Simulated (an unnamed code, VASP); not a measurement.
# KTaO3 in two plane-wave programs, part 2 of 3

Wanted: the spread between two codes on one cell, functional and k mesh.

VASP 6.6.1 and the unnamed code.

So far: Starting point; VASP: zone-centre phonons, LDA.

## Step 2: VASP: zone-centre phonons, LDA (continued)

Level of this step: LDA; plane waves and PAW (Ta_pv, K_sv, O) (VASP).

OUTCAR, selected parts (step 2):

```text
ion  position               nearest neighbor table
   1  0.000  0.000  0.000-   3 1.98   4 1.98   5 1.98   3 1.98   4 1.98   5 1.98   2 3.43   2 3.43
                             2 3.43   2 3.43   2 3.43   2 3.43   2 3.43   2 3.43
   2  0.500  0.500  0.500-   3 2.80   4 2.80   5 2.80   4 2.80   5 2.80   3 2.80   5 2.80   5 2.80
                             3 2.80   4 2.80   4 2.80   3 2.80   1 3.43   1 3.43   1 3.43   1 3.43
   3  0.000  0.000  0.500-   1 1.98   1 1.98   2 2.80   2 2.80   2 2.80   2 2.80
   4  0.000  0.500  0.000-   1 1.98   1 1.98   2 2.80   2 2.80   2 2.80   2 2.80
   5  0.500  0.000  0.000-   1 1.98   1 1.98   2 2.80   2 2.80   2 2.80   2 2.80

  LATTYP: Found a simple cubic cell.
 ALAT       =     3.9600151627

 Subroutine GETGRP returns: Found 48 space group operations
 (whereof 48 operations were pure point group operations)

The static configuration has the point symmetry O_h .

 Found     20 irreducible k-points:

   k-points           NKPTS =     20   k-points in BZ     NKDIM =     20   number of bands    NBANDS=     25

   dimension x,y,z NGX =    30 NGY =   30 NGZ =   30
   dimension x,y,z NGXF=    60 NGYF=   60 NGZF=   60

   ENCUT  =  520.0 eV  38.22 Ry    6.18 a.u.   7.36  7.36  7.36*2*pi/ulx,y,z

   NELECT =      38.0000    total number of electrons

 k-points in reciprocal lattice and weights: Automatic mesh
   0.00000000  0.00000000  0.00000000       0.005
   0.16666667  0.00000000  0.00000000       0.028
   0.33333333  0.00000000  0.00000000       0.028
   0.50000000  0.00000000  0.00000000       0.014
   0.16666667  0.16666667  0.00000000       0.056
   0.33333333  0.16666667  0.00000000       0.111
   0.50000000  0.16666667  0.00000000       0.056
   0.33333333  0.33333333  0.00000000       0.056
   0.50000000  0.33333333  0.00000000       0.056
[...]
0.50000000  0.50000000  0.33333333       0.028
   0.50000000  0.50000000  0.50000000       0.005

 average (electrostatic) potential at core
       1 -40.9874       2 -32.0184       3 -72.8629       4 -72.8629       5 -72.8629

  Total       -0.0004288     -0.0004288     -0.0004288     -0.0000000     -0.0000000      0.0000000
  in kB       -0.0110619     -0.0110619     -0.0110619     -0.0000000     -0.0000000      0.0000000
  external PRESSURE =      -0.0110619 kB  Pullay stress =       0.0000000 kB

  energy-cutoff  :      520.00
  volume of cell :       62.10
      direct lattice vectors                 reciprocal lattice vectors
     3.960015163  0.000000000  0.000000000     0.252524286  0.000000000  0.000000000
     0.000000000  3.960015163  0.000000000     0.000000000  0.252524286  0.000000000
     0.000000000  0.000000000  3.960015163     0.000000000  0.000000000  0.252524286

 POSITION                                       TOTAL-FORCE (eV/Angst)
 -----------------------------------------------------------------------------------
[...]
2     0.00000    -6.60167     0.00000
    3     0.00000    -0.00000    -1.70759
 ion    5
    1    -6.60167     0.00000    -0.00000
    2     0.00000    -1.70759     0.00000
    3    -0.00000     0.00000    -1.70759

 Eigenvectors and eigenvalues of the dynamical matrix
 ----------------------------------------------------

   1 f  =   16.688126 THz   104.854586 2PiTHz  556.655955 cm-1    69.016511 meV
             X         Y         Z           dx          dy          dz
      0.000000  0.000000  0.000000    -0.041521   -0.004751    0.000000
      1.980008  1.980008  1.980008    -0.012594   -0.001441    0.000000
      0.000000  0.000000  1.980008    -0.350306   -0.040082    0.000000
      0.000000  1.980008  0.000000    -0.350306    0.098411    0.000000
      1.980008  0.000000  0.000000     0.860097   -0.040082   -0.000000

   2 f  =   16.688126 THz   104.854586 2PiTHz  556.655955 cm-1    69.016511 meV
             X         Y         Z           dx          dy          dz
      0.000000  0.000000  0.000000     0.004751   -0.041521    0.000000
      1.980008  1.980008  1.980008     0.001441   -0.012594    0.000000
      0.000000  0.000000  1.980008     0.040082   -0.350306   -0.000000
      0.000000  1.980008  0.000000     0.040082    0.860097    0.000000
      1.980008  0.000000  0.000000    -0.098411   -0.350306    0.000000

   3 f  =   16.688126 THz   104.854586 2PiTHz  556.655955 cm-1    69.016511 meV
             X         Y         Z           dx          dy          dz
      0.000000  0.000000  0.000000     0.000000   -0.000000   -0.041792
      1.980008  1.980008  1.980008     0.000000   -0.000000   -0.012676
      0.000000  0.000000  1.980008     0.000000   -0.000000    0.865709
      0.000000  1.980008  0.000000     0.000000    0.000000   -0.352591
      1.980008  0.000000  0.000000    -0.000000   -0.000000   -0.352591

   4 f  =    7.300496 THz    45.870369 2PiTHz  243.518335 cm-1    30.192412 meV
             X         Y         Z           dx          dy          dz
      0.000000  0.000000  0.000000    -0.000000   -0.000000    0.000000
      1.980008  1.980008  1.980008     0.000000    0.000000   -0.000000
      0.000000  0.000000  1.980008     0.008349   -0.086402   -0.000000
      0.000000  1.980008  0.000000    -0.008349   -0.000000   -0.701758
      1.980008  0.000000  0.000000    -0.000000    0.086402    0.701758

   5 f  =    7.300496 THz    45.870369 2PiTHz  243.518335 cm-1    30.192412 meV
             X         Y         Z           dx          dy          dz
      0.000000  0.000000  0.000000     0.000000    0.000000   -0.000000
      1.980008  1.980008  1.980008    -0.000000    0.000000   -0.000000
      0.000000  0.000000  1.980008     0.682777    0.183323    0.000000
      0.000000  1.980008  0.000000    -0.682777   -0.000000   -0.014448
      1.980008  0.000000  0.000000     0.000000   -0.183323    0.014448

   6 f  =    7.300496 THz    45.870369 2PiTHz  243.518335 cm-1    30.192412 meV
             X         Y         Z           dx          dy          dz
      0.000000  0.000000  0.000000     0.000000    0.000000   -0.000000
      1.980008  1.980008  1.980008     0.000000   -0.000000    0.000000
      0.000000  0.000000  1.980008    -0.183702    0.677442    0.000000
      0.000000  1.980008  0.000000     0.183702   -0.000000   -0.085594
      1.980008  0.000000  0.000000    -0.000000   -0.677442    0.085594

   7 f  =    5.452081 THz    34.256434 2PiTHz  181.861841 cm-1    22.547984 meV
             X         Y         Z           dx          dy          dz
      0.000000  0.000000  0.000000     0.006956   -0.019957   -0.230854
      1.980008  1.980008  1.980008    -0.027084    0.077700    0.898812
      0.000000  0.000000  1.980008     0.006689   -0.019191   -0.178811
      0.000000  1.980008  0.000000     0.006689   -0.015458   -0.221990
      1.980008  0.000000  0.000000     0.005388   -0.019191   -0.221990

   8 f  =    5.452081 THz    34.256434 2PiTHz  181.861841 cm-1    22.547984 meV
             X         Y         Z           dx          dy          dz
      0.000000  0.000000  0.000000    -0.227309   -0.045411   -0.002924
      1.980008  1.980008  1.980008     0.885011    0.176804    0.011384
      0.000000  0.000000  1.980008    -0.218581   -0.043667   -0.002265
      0.000000  1.980008  0.000000    -0.218581   -0.035174   -0.002812
      1.980008  0.000000  0.000000    -0.176065   -0.043667   -0.002812

   9 f  =    5.452081 THz    34.256434 2PiTHz  181.861841 cm-1    22.547984 meV
             X         Y         Z           dx          dy          dz
      0.000000  0.000000  0.000000     0.044970   -0.226451    0.020931
      1.980008  1.980008  1.980008    -0.175088    0.881667   -0.081494
      0.000000  0.000000  1.980008     0.043243   -0.217756    0.016213
      0.000000  1.980008  0.000000     0.043243   -0.175400    0.020128
      1.980008  0.000000  0.000000     0.034832   -0.217756    0.020128

  10 f  =    3.048104 THz    19.151804 2PiTHz  101.673815 cm-1    12.605941 meV
             X         Y         Z           dx          dy          dz
      0.000000  0.000000  0.000000     0.065081   -0.049372    0.514407
      1.980008  1.980008  1.980008    -0.024962    0.018937   -0.197303
      0.000000  0.000000  1.980008    -0.064374    0.048835   -0.392523
      0.000000  1.980008  0.000000    -0.064374    0.037674   -0.508815
      1.980008  0.000000  0.000000    -0.049661    0.048835   -0.508815

  11 f  =    3.048104 THz    19.151804 2PiTHz  101.673815 cm-1    12.605941 meV
             X         Y         Z           dx          dy          dz
      0.000000  0.000000  0.000000    -0.299000   -0.426470   -0.003103
      1.980008  1.980008  1.980008     0.114683    0.163574    0.001190
      0.000000  0.000000  1.980008     0.295750    0.421834    0.002368
      0.000000  1.980008  0.000000     0.295750    0.325422    0.003070
      1.980008  0.000000  0.000000     0.228155    0.421834    0.003070

  12 f  =    3.048104 THz    19.151804 2PiTHz  101.673815 cm-1    12.605941 meV
             X         Y         Z           dx          dy          dz
      0.000000  0.000000  0.000000     0.421487   -0.294912   -0.081630
      1.980008  1.980008  1.980008    -0.161663    0.113115    0.031310
      0.000000  0.000000  1.980008    -0.416905    0.291706    0.062289
      0.000000  1.980008  0.000000    -0.416905    0.225035    0.080743
      1.980008  0.000000  0.000000    -0.321619    0.291706    0.080743

  13 f/i=    0.011648 THz     0.073189 2PiTHz    0.388548 cm-1     0.048174 meV
             X         Y         Z           dx          dy          dz
      0.000000  0.000000  0.000000     0.132551    0.077643    0.805995
      1.980008  1.980008  1.980008     0.061578    0.036070    0.374437
      0.000000  0.000000  1.980008     0.039757    0.023288    0.241314
      0.000000  1.980008  0.000000     0.039757    0.023246    0.241749
      1.980008  0.000000  0.000000     0.039686    0.023288    0.241749

  14 f/i=    0.011648 THz     0.073189 2PiTHz    0.388548 cm-1     0.048174 meV
             X         Y         Z           dx          dy          dz
      0.000000  0.000000  0.000000     0.364754   -0.734890    0.010807
      1.980008  1.980008  1.980008     0.169452   -0.341404    0.005021
      0.000000  0.000000  1.980008     0.109404   -0.220422    0.003236
      0.000000  1.980008  0.000000     0.109404   -0.220025    0.003241
      1.980008  0.000000  0.000000     0.109207   -0.220422    0.003241

  15 f/i=    0.011648 THz     0.073189 2PiTHz    0.388548 cm-1     0.048174 meV
             X         Y         Z           dx          dy          dz
      0.000000  0.000000  0.000000     0.722918    0.356559   -0.153236
      1.980008  1.980008  1.980008     0.335842    0.165645   -0.071188
      0.000000  0.000000  1.980008     0.216831    0.106946   -0.045879
      0.000000  1.980008  0.000000     0.216831    0.106753   -0.045961
      1.980008  0.000000  0.000000     0.216441    0.106946   -0.045961

 MACROSCOPIC STATIC DIELECTRIC TENSOR IONIC CONTRIBUTION
 ------------------------------------------------------
         158.925377     0.000000     0.000000
           0.000000   158.925377    -0.000000
           0.000000    -0.000000   158.925377
 ------------------------------------------------------

 ELASTIC MODULI CONTR FROM IONIC RELAXATION (kBar)
 Direction    XX          YY          ZZ          XY          YZ          ZX
 --------------------------------------------------------------------------------
 XX           0.0000      0.0000      0.0000      0.0000      0.0000      0.0000
 YY           0.0000      0.0000      0.0000      0.0000      0.0000      0.0000
 ZZ           0.0000      0.0000      0.0000      0.0000      0.0000      0.0000
 XY           0.0000      0.0000      0.0000      0.0000      0.0000      0.0000
 YZ           0.0000      0.0000      0.0000      0.0000      0.0000      0.0000
 ZX           0.0000      0.0000      0.0000      0.0000      0.0000      0.0000
 --------------------------------------------------------------------------------

 PIEZOELECTRIC TENSOR IONIC CONTR  for field in x, y, z        (C/m^2)
          XX          YY          ZZ          XY          YZ          ZX
  --------------------------------------------------------------------------------
  x     0.00000     0.00000     0.00000     0.00000     0.00000     0.00000
  y     0.00000     0.00000     0.00000     0.00000     0.00000     0.00000
  z     0.00000     0.00000     0.00000     0.00000     0.00000     0.00000
```

What the underlying runs cost (LDA, KTaO3, 5 atoms, k-mesh 6×6×6), on shared hosts:

| program | run | cutoff | hardware | wall time |
| --- | --- | --- | --- | --- |
| VASP | DFPT phonons and dielectric response | 520 eV | 4 MPI ranks of AMD EPYC 9R14 (Zen 4) | not given |
| unnamed code | DFPT phonons | 420 eV | 4 threads of Arm Neoverse V1 | 32 s |

[end of part 2 of 3]

[Lines on the potential files, build, host, timing and source positions are cut from VASP's logs without a mark.]

[Logs are printed without paths, hosts, clocks, repeated set-up lines and the standing remarks that a program may print on its own settings, such as how far it seeks lower states.]

[Hosts, paths, dates, database ids (printed as entryN), source tags and the programs' standing remarks are cut or masked in the printed files.]
